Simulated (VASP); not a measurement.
# Ir3Rh (Pm-3m) in VASP: a series of runs, part 2 of 2

VASP 6.6.1. The steps go on from the part before.

**5. Single point, PBEsol (volume scaled by 0.98)**

The input, INCAR:

```
  ALGO = Fast
  EDIFF = 1E-7
  ENCUT = 520
  GGA = PS
  ISIF = 2
  ISMEAR = -1
  LASPH = T
  LCHARG = F
  LREAL = F
  LWAVE = F
  NBANDS = 29
  NELM = 80
  PREC = Accurate
  SIGMA = 0.05
```

The input, KPOINTS:

```
k-points
0
Gamma
  7 7 7
```

The input, POSCAR:

```
Ir3Rh
1.0
    3.8145610073      0.0000000000      0.0000000000
    0.0000000000      3.8145610073      0.0000000000
    0.0000000000      0.0000000000      3.8145610073
Ir Rh
3 1
Direct
    0.5000000000      0.5000000000      0.0000000000
    0.0000000000      0.5000000000      0.5000000000
    0.5000000000      0.0000000000      0.5000000000
    0.0000000000      0.0000000000      0.0000000000
```

Potentials or basis: VASP PAW PBE potentials, release 64 (Ir, Rh_pv).

The run is started by

```console
cat potpaw_PBE.64/Ir/POTCAR potpaw_PBE.64/Rh_pv/POTCAR > POTCAR
mpirun -np 1 vasp_std > vasp.out
```

OUTCAR:

```text
EDIFF = 1E-7
   ENCUT = 520
   GGA = PS
   ISIF = 2
   ISMEAR = -1
   LASPH = T
   LREAL = F
   NELM = 80
   PREC = Accurate

 ion  position               nearest neighbor table
   1  0.500  0.500  0.000-   2 2.70   3 2.70   4 2.70   2 2.70   3 2.70   3 2.70   4 2.70   3 2.70
                             2 2.70   4 2.70   2 2.70   4 2.70
   2  0.000  0.500  0.500-   1 2.70   3 2.70   4 2.70   1 2.70   4 2.70   3 2.70   4 2.70   4 2.70
                             1 2.70   3 2.70   1 2.70   3 2.70
   3  0.500  0.000  0.500-   1 2.70   2 2.70   4 2.70   1 2.70   4 2.70   1 2.70   2 2.70   1 2.70
                             2 2.70   4 2.70   4 2.70   2 2.70
   4  0.000  0.000  0.000-   1 2.70   2 2.70   3 2.70   2 2.70   3 2.70   1 2.70   2 2.70   2 2.70
                             1 2.70   3 2.70   3 2.70   1 2.70

  LATTYP: Found a simple cubic cell.
 ALAT       =     3.8145610073

  Lattice vectors:

 A1 = (   3.8145610073,   0.0000000000,   0.0000000000)
 A2 = (   0.0000000000,   3.8145610073,   0.0000000000)
 A3 = (   0.0000000000,   0.0000000000,   3.8145610073)

Analysis of symmetry for initial positions (statically):
=====================================================================
 Subroutine PRICEL returns:
 Original cell was already a primitive cell.

 Routine SETGRP: Setting up the symmetry group for a
 simple cubic supercell.

 Subroutine GETGRP returns: Found 48 space group operations
 (whereof 48 operations were pure point group operations)
 out of a pool of 48 trial point group operations.

The static configuration has the point symmetry O_h .

Analysis of symmetry for dynamics (positions and initial velocities):
=====================================================================
 Subroutine PRICEL returns:
 Original cell was already a primitive cell.

 Routine SETGRP: Setting up the symmetry group for a
 simple cubic supercell.

 Subroutine GETGRP returns: Found 48 space group operations
[... 121 lines left out ...]
     AMIX     =   0.40;   BMIX     =  1.00
     AMIX_MAG =   1.60;   BMIX_MAG =  1.00
  volume/ion in A,a.u.               =      13.88        93.64
  Fermi-wavevector in a.u.,A,eV,Ry     =   1.491809  2.819111 30.279705  2.225496
  Thomas-Fermi vector in A             =   2.604417
   LORBIT       =      0    0 simple, 1 ext, 2 COOP (PROOUT), +10 PAW based schemes
   GGA     = PS    functional components
   LHFCALC =     F    Hartree Fock is set to
   AEXX    =    0.0000 exact exchange contribution
   IVDW    =     0    specifies the selected vdW correction
   LEPSILON=     F    determine dielectric tensor
   LRPA    =     F    only Hartree local field effects (RPA)
 non-spin polarized calculation
 RMM-DIIS sequential band-by-band and
  energy-cutoff  :      520.00
  volume of cell :       55.51
 maximum number of plane-waves:      1505
   NGX = 15   NGY = 15   NGZ = 15

 number of electron      42.0000006 magnetization

 Free energy of the ion-electron system (eV)
  ---------------------------------------------------
  ext. energy  EPLUGINS =         0.00000000
  ---------------------------------------------------
  free energy    TOTEN  =       -37.63930922 eV

  energy without entropy =      -37.59540596  energy(sigma->0) =      -37.61735759

 E-fermi :  10.7293     XC(G=0): -14.2077

 val. band max:       10.7104678076   @ k =   0.2857   0.0000   0.0000
 cond. band min:      10.7399252828   @ k =   0.2857   0.1429   0.0000
 fundamental gap:      0.0294574752
 Fermi energy:        10.7292626923

 k-point     1 :       0.0000    0.0000    0.0000
  band No.  band energies     occupation
      1     -36.2443      2.00000
      2     -36.2443      2.00000
      3     -36.2443      2.00000
      4       0.1846      2.00000
      5       3.0495      2.00000
      6       3.2187      2.00000
[... 629 lines left out ...]
     28      18.0686      0.00000
     29      18.0687      0.00000

------------------------ aborting loop because EDIFF is reached ----------------------------------------

  FORCE on cell =-STRESS in cart. coord.  units (eV):
  Direction    XX          YY          ZZ          XY          YZ          ZX
  --------------------------------------------------------------------------------------
  -------------------------------------------------------------------------------------
  Total        0.5426740      0.5426740      0.5426740     -0.0000000      0.0000000     -0.0000000
  in kB       15.6644774     15.6644774     15.6644774     -0.0000000      0.0000000     -0.0000000
  external PRESSURE =      15.6644774 kB  Pullay stress =       0.0000000 kB

 VOLUME and BASIS-vectors are now :
 -----------------------------------------------------------------------------
  energy-cutoff  :      520.00
  volume of cell :       55.51
      direct lattice vectors                 reciprocal lattice vectors
     3.814561007  0.000000000  0.000000000     0.262153364  0.000000000  0.000000000
     0.000000000  3.814561007  0.000000000     0.000000000  0.262153364  0.000000000
     0.000000000  0.000000000  3.814561007     0.000000000  0.000000000  0.262153364

 POSITION                                       TOTAL-FORCE (eV/Angst)
 -----------------------------------------------------------------------------------
      1.90728      1.90728      0.00000         0.000000      0.000000      0.000000
      0.00000      1.90728      1.90728         0.000000      0.000000      0.000000
      1.90728      0.00000      1.90728         0.000000      0.000000      0.000000
      0.00000      0.00000      0.00000         0.000000      0.000000      0.000000
 -----------------------------------------------------------------------------------
    total drift:                               -0.000000      0.000000      0.000000

  FREE ENERGIE OF THE ION-ELECTRON SYSTEM (eV)
  ---------------------------------------------------
  free  energy   TOTEN  =       -37.6393092240 eV

  energy  without entropy=      -37.5954059627  energy(sigma->0) =      -37.61735759
```

Run time: 22 s. Hardware: 1 thread of Intel Xeon 6975P-C (Granite Rapids), shared host; peak memory 0.16 GiB.

Results:

* Free energy: -37.6393 eV
* Pressure: 1.6 GPa
* Band gap on the k mesh: none (metal or under the smearing width)

Caveat: the PAW data sets were made with another functional, which shifts forces and pressure a little.

**6. Summary**

```tsv
level	potentials or basis	cell	gap on the mesh (eV)	pressure (GPa)
LDA	VASP PAW LDA potentials, release 64 (Ir, Rh_pv)	as given	none	-10.2
PBEsol	VASP PAW PBE potentials, release 64 (Ir, Rh_pv)	volume scaled by 0.94	none	19.0
PBEsol	VASP PAW PBE potentials, release 64 (Ir, Rh_pv)	volume scaled by 0.96	none	9.7
PBEsol	VASP PAW PBE potentials, release 64 (Ir, Rh_pv)	volume scaled by 0.98	none	1.6
```

Alike in all rows: task single point; no spin polarisation; k mesh 7 × 7 × 7; cutoff (eV) 520; smearing fermi-dirac 0.05 eV.

Caveats: the PAW data sets were made with another functional, which shifts forces and pressure a little (some runs); so large a pressure means that the cell lies far from this level's equilibrium, or that cutoff or potentials fall short (some runs); the potentials were made for another functional, which shifts forces and pressure (some runs).

Absolute energies hang on the potentials; compare differences alone.
